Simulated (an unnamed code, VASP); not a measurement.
# Cross-check of AlAs between VASP and the unnamed code, part 2 of 2

One calculation is typed for both programs; each brings its own data sets. How far apart do they land? The cell is taken from a series of runs on this material, whose earlier steps may have relaxed, scaled, displaced or heated it; both programs get it as it stands.

VASP 6.6.1 and the unnamed code.

So far: The starting structure; VASP: zone-centre phonons, PBE.

## 3. The unnamed code: zone-centre phonons, PBE

Level of this step: the unnamed code beside VASP: Kohn-Sham DFT, plane waves, PBE (unnamed code).

The unnamed code runs on its PAW soft_1 files.

The same cell, functional and mesh now go to the unnamed code, which takes its cutoff from its data sets.

The input, input.yaml:

```yaml
crystal:
  lattice:
    - [0.0, 2.8928655003, 2.7780987027]
    - [2.8928655003, 0.0, 2.7780987027]
    - [2.8928655003, 2.8928655003, 0.0]
  atoms:
    - { symbol: Al, position: [0.0, 0.0, 0.0] }
    - { symbol: As, position: [0.75, 0.75, 0.75] }
kpoints:
  mp_grid: { grid: [12, 12, 12] }
hamiltonian:
  xc: pbe
  pseudopotentials: { kind: paw, paw: { folder: soft_1 } }
scf:
  occupations: { method: fixed }
output:
  eigenvalues: true
phonons:
  method: dfpt
  dielectric: true
  rigid_motions: translations
```

The run is started by

```bash
dft run input.yaml --threads 4 --pin off --max-ram 10240MiB --backend cpu --events-out ev --progress --plain --runs-dir out
```

Numbers of over 12 decimals in the logs are rounded to 6 here.

The log of the run:

```text
Engine: dft, aarch64-unknown-linux-gnu
Pseudopotentials: kind: paw
Pseudopotential: Al, paw, valence charge 3, recommended cutoff 420 eV (normal), soft_1/Al.paw
Pseudopotential: As, paw, valence charge 15, recommended cutoff 420 eV (normal), soft_1/As.paw
Functional definition: PBE
  parameter kappa = 0.804
  parameter beta = 0.066725
  exchange = pbe_x(kappa = kappa, mu = beta*pi^2/3)
  correlation = pbe_c(beta = beta)
Crystal: 2 atoms, lattice volume = 46.498 Å³
Basis set: ecut = 420 eV, 925 PW (Γ), exchange–correlation on 60×60×60 points (8 copies of the dense FFT grid, shifted against one another)
Bands: 13, of which v1, the nominal top of the filled ones, is band 9 counted from 1 (8 counted from 0)
Symmetry: 8 space group operations
k-points: 868 of 1728 (irreducible under 1 space group operation, time reversal used)
Non-local potential: Al, projectors of the file, l = 0: 2, l = 1: 2, l = 2: 1
Non-local potential: As, projectors of the file, l = 0: 2, l = 1: 2, l = 2: 3, l = 3: 1
PAW form: soft (Blöchl's): semilocal exchange-correlation on the pseudo side does not see the compensation charge
PAW one-centre angular grid: Al, 110 points (default); XC on 64 Gauss nodes
PAW one-centre angular grid: As, 590 points (default); XC on 64 Gauss nodes
Initial density: superposition of atomic densities (chi_scale 0.1, normalization cell, long waves kept (reshape's long-wave potential 0.00 eV rms))
Initial wavefunctions: pseudopotential atomic-orbital guess
Functional: x = pbe(κ = 0.804, μ = 0.219515), c = pbe(β = 0.066725)
SCF iter   1: F=—  HF=-5394.737275 eV  |F-HF|=—  |Δ(HF+E_count)|=         —  Δρ=3.55e-2  dr2=6.62e-1  ethr=3.10e-3  ⟨swp⟩=4.6  Hψ=57916  notcnv=0  defer=1544
preconditioner: auto → none  [insulator: Δε(μ)=1.607 eV  Ē_g=9.959 eV  n_scr=14 (ndim 8)  ℏωp=15.4 eV  f_vac=0.000  ε∞_Penn≈3.4]
SCF iter   2: F=—  HF=-5394.625769 eV  |F-HF|=—  |Δ(HF+E_count)|=   1.12e-1  Δρ=1.63e-2  dr2=9.22e-2  ethr=3.10e-3  ⟨swp⟩=2.1  Hψ=20330  notcnv=0  defer=1618
SCF iter   3: F=—  HF=-5394.617749 eV  |F-HF|=—  |Δ(HF+E_count)|=   8.02e-3  Δρ=4.25e-3  dr2=9.75e-3  ethr=5.12e-4  ⟨swp⟩=3.0  Hψ=20922  notcnv=0  defer=1646
SCF iter   4: F=—  HF=-5394.615048 eV  |F-HF|=—  |Δ(HF+E_count)|=   2.70e-3  Δρ=7.88e-4  dr2=1.51e-4  ethr=5.42e-5  ⟨swp⟩=2.0  Hψ=20839  notcnv=0  defer=1732
SCF iter   5: F=—  HF=-5394.615095 eV  |F-HF|=—  |Δ(HF+E_count)|=   4.69e-5  Δρ=2.00e-4  dr2=7.39e-6  ethr=8.40e-7  ⟨swp⟩=2.2  Hψ=15425  notcnv=0  defer=1736
SCF iter   6: F=—  HF=-5394.615101 eV  |F-HF|=—  |Δ(HF+E_count)|=   6.55e-6  Δρ=2.24e-5  dr2=1.21e-7  ethr=4.11e-8  ⟨swp⟩=2.0  Hψ=13880  notcnv=0
SCF iter   7: F=—  HF=-5394.615102 eV  |F-HF|=—  |Δ(HF+E_count)|=   1.95e-7  Δρ=1.63e-6  dr2=1.45e-9  ethr=6.74e-10  ⟨swp⟩=2.0  Hψ=19096  notcnv=0
SCF iter   8: F=-5394.615102 eV  HF=-5394.615102 eV  |F-HF|=1.73e-11  |Δ(HF+E_count)|=   1.61e-9  Δρ=1.75e-7  dr2=1.32e-11  ethr=1.00e-12  ⟨swp⟩=8.1  Hψ=68647  notcnv=0
SCF 1 converged in 8 iterations: F = -5394.615102 eV  dr2 = 1.32e-11
  greatest PAW one-centre occupation: 0.999 electrons in one spin orbital (limit 2), on the As atom at site 1 (counted from 0), in its partial waves of l = 2
NSCF: frozen V_eff on 3 k-points
DFPT response loops at Γ: preconditioner auto → none (the input reference at scf.mixing.eps_inf says where Resta's filter doesn't serve); β = 0.50; Broyden in place of MSR1
── the response to a field inside a basis, on 12×12×12 k-points: an SCF that follows is theirs, and a resumed run solves both again ──
Bands: 10, of which v1, the nominal top of the filled ones, is band 9 counted from 1 (8 counted from 0)
k-points: 468 of 1728 (irreducible under 2 space group operations, time reversal used)
Initial density: handed on by an earlier stage of this run
Initial wavefunctions: pseudopotential atomic-orbital guess (no wavefunctions were taken with the density)
Eigensolver: Dense (468 Hₖ)
SCF iter   1: F=—  HF=-5394.613949 eV  |F-HF|=—  |Δ(HF+E_count)|=         —  Δρ=6.57e-5  dr2=7.32e-7  ethr=1.00e-1
preconditioner: auto → none  [insulator: Δε(μ)=1.367 eV  Ē_g=7.600 eV  n_scr=14 (ndim 8)  ℏωp=15.4 eV  f_vac=0.005  ε∞_Penn≈5.1]
SCF iter   2: F=—  HF=-5394.613950 eV  |F-HF|=—  |Δ(HF+E_count)|=   9.29e-7  Δρ=3.63e-5  dr2=2.49e-7  ethr=4.07e-9
SCF iter   3: F=-5394.613951 eV  HF=-5394.613951 eV  |F-HF|=9.61e-9  |Δ(HF+E_count)|=   4.20e-7  Δρ=8.16e-6  dr2=2.46e-8  ethr=1.39e-9
SCF 1 converged in 3 iterations: F = -5394.613951 eV  dr2 = 2.46e-8
DFPT response loops at Γ: mixed as the last ones told, above
WARN: field response: ε∞ stands inside a basis, on 12×12×12 points; the force constants stand on the 12×12×12 k-mesh, whose period is 13.27 times the interband length at k = (0.0000, 0.0000, 0.0000), direct gap 1.724 eV, under 14: take them and everything formed from them as unconverged, and compare with a denser kpoints.mp_grid
SCF converged after 8 iterations
Free energy (F): -5394.615102 eV
Harris-Foulkes:  -5394.615102 eV  (|F-HF|=1.73e-11)
Internal energy: -5394.615102 eV  (E = F + TS)
E sigma→0 (E₀):  -5394.615102 eV
Fermi energy:    5.969594 eV
--- Per-component energies (eV) ---
  E_band       = -275.298459
  E_kinetic    = 120.225057
  E_local      = -2398.964105  (includes V_loc(G=0)·N_el)
  E_nonlocal   = -383.237784
  E_hartree    = 1302.730476
  E_xc         = -108.015735
  E_vxc        = -102.816832  (∫ρ·V_xc dr)
  E_paw        = -2482.969428  (= ΣΔE_a)
  E_vpaw       = -115.965970  (= ΣTr[D̂ρ^β])
  E_aug_tail   = -0.000006  (compensation charges beyond the density's cutoff)
  E_ewald      = -1444.383578
  E_smearing   = -0.000000  (= −TS)
  E_closure    = 0.000000  (closes the sum)
  Σ components = -5394.615102   (vs F -5394.615102, Δ=0.00e0)
--- Band table (eV; the first three rows and the last of 868) ---
  k-point 0: bands = [... 5 lower, -5.8763, 5.7864, 5.7864, 5.9696, 7.6940, 10.0690, 10.1367, 10.1367]
  k-point 1: bands = [... 5 lower, -5.8100, 5.0543, 5.7038, 5.8486, 8.2429, 10.1452, 10.2668, 10.2956]
  k-point 2: bands = [... 5 lower, -5.6174, 3.7681, 5.5021, 5.6832, 8.5373, 10.5057, 10.5310, 10.9679]
  k-point 867: bands = [... 5 lower, -4.5175, 0.3992, 4.8904, 5.1963, 7.8719, 10.3647, 10.7161, 13.5689]
--- Phonons (Γ-DFPT): 4 representative perturbations + reference, on 868 of 1728 k-points (Σ response iterations 12) ---
  k mesh reduced under 1 symmetry operation, with k and −k counted as one. Each operation leaves every solved perturbation unchanged. A smaller set is not considered because the run solves the response to a homogeneous field
  ASR residual: 1.021e-4 → 0.000e0 eV/Å²; symmetrization residual: 1.171e-6 eV/Å²
  ASR residual per site (eV/Å²): 1.45e-5 1.02e-4
  Γ frequencies (cm⁻¹): 0.00 0.00 0.00 346.14 350.05 350.05
  ε∞ (high-frequency dielectric tensor):
        9.545744     0.000000     0.000000
        0.000000     9.545744     0.000000
        0.000000     0.000000     9.321865
  ε⁰ (static dielectric tensor: ions relaxed, cell fixed):
       11.692864    -0.000000     0.000000
       -0.000000    11.692864     0.000000
        0.000000     0.000000    11.170993
  ε⁰ − ε∞ (ionic part):
        2.147120    -0.000000    -0.000000
       -0.000000     2.147120     0.000000
       -0.000000     0.000000     1.849129
  softest optical mode at Γ: 346.14 cm⁻¹; the repairs (sum rule, projections) moved no ω² at Γ by more than (0.66 cm⁻¹)²
  Born effective charges Z* (e; rows j = field, columns β = displacement):
    site 0:
         2.22078   -0.00000    0.00000
        -0.00000    2.22078    0.00000
        -0.00000    0.00000    2.03790
    site 1:
        -2.22078    0.00000    0.00000
         0.00000   -2.22078    0.00000
         0.00000   -0.00000   -2.03790
  Z* charge neutrality: 6.147e-5 e pre-enforcement
  solved inside a basis spanned on kpoints, on 12×12×12 k-points, its susceptibility summed on 16×16×16: ε∞ is read to err by 2.8e-2, Z* by 1.6e-2 e (field_mesh: kpoints solves on kpoints); Z* is corrected for what the basis lacks
  optical modes at Γ without the LO–TO term, one row a degenerate level:
      ω (cm⁻¹)  modes    IR ((D/Å)²/amu)
        346.14      1             4.8300
        350.05      2            11.4714
  optical modes at Γ + LO–TO along q̂ = [1.0000, 0.0000, 0.0000]:
      ω (cm⁻¹)  modes    IR ((D/Å)²/amu)
        346.14      1             4.8300
        350.05      1             5.7357
        387.42      1             5.7357
  optical modes at Γ + LO–TO along q̂ = [0.0000, 1.0000, 0.0000]:
      ω (cm⁻¹)  modes    IR ((D/Å)²/amu)
        346.14      1             4.8300
        350.05      1             5.7357
        387.42      1             5.7357
  optical modes at Γ + LO–TO along q̂ = [0.0000, 0.0000, 1.0000]:
      ω (cm⁻¹)  modes    IR ((D/Å)²/amu)
        350.05      2            11.4714
        378.92      1             4.8300
```

It took 2 min on 4 threads of Arm Neoverse V2, shared host; peak memory 2 GiB.

## 4. Side by side

Known differences besides the potentials themselves: fixed occupations in the unnamed code, narrow Gaussian smearing in VASP; VASP's response is taken on the typed mesh, the unnamed code refines its own for the field response alone; the data sets hold 18 valence electrons in the unnamed code (on its PAW soft_1 files) and 8 in VASP; the cutoff is 420 eV in the unnamed code and 500 eV in VASP. Total energies have different zeros and are not compared.

Compared:

| quantity | unnamed code | VASP | difference |
| --- | --- | --- | --- |
| ε∞ xx | 9.55 | 9.62 | -0.74 % |
| ε∞ yy | 9.55 | 9.62 | -0.74 % |
| ε∞ zz | 9.32 | 9.41 | -0.89 % |
| Born charge of Al1 (mean of the diagonal) (e) | 2.16 | 2.15 | +0.01 |
| Born charge of As2 (mean of the diagonal) (e) | -2.16 | -2.15 | -0.01 |
| optical mode 1 (cm⁻¹) | 346.1 | 347.5 | -0.40 % |
| optical mode 2 to 3 (cm⁻¹) | 350.1 | 351.5 | -0.41 % |

Modes are paired by rising frequency, not by their patterns, so a pair may set unlike modes beside each other; they are those without the splitting of longitudinal modes.

## 5. What came out

```yaml
r_m_s_difference_of_the_optical_zone_centre_modes_each_program_s_sorted_by_frequency_zone_centre_phonons_pbe: 1.4 cm⁻¹
difference_in_eps_infinity_zz_zone_centre_phonons_pbe: -0.9 %
```

What this shows: The r.m.s. difference of the optical zone-centre modes, each program's sorted by frequency is 1.4 cm⁻¹ (zone-centre phonons, PBE). The data sets hold unlike numbers of valence electrons (18 in the unnamed code and 8 in VASP), so part of the differences may come from the potentials. Among the rows given in per cent, the largest difference of the zone-centre phonons, PBE pair is in ε∞ zz, -0.9 %. How closely two codes agree says nothing of how well the functional describes the real material.

[Lines on the potential files, build, host, timing and source positions are cut from VASP's logs without a mark.]

[Logs are printed without paths, hosts, clocks, repeated set-up lines and the standing remarks that a program may print on its own settings, such as how far it seeks lower states.]

[Hosts, paths, dates, database ids (printed as entryN), source tags and the programs' standing remarks are cut or masked in the printed files.]

[VASP runs that did not converge can be left out without a line of their own.]
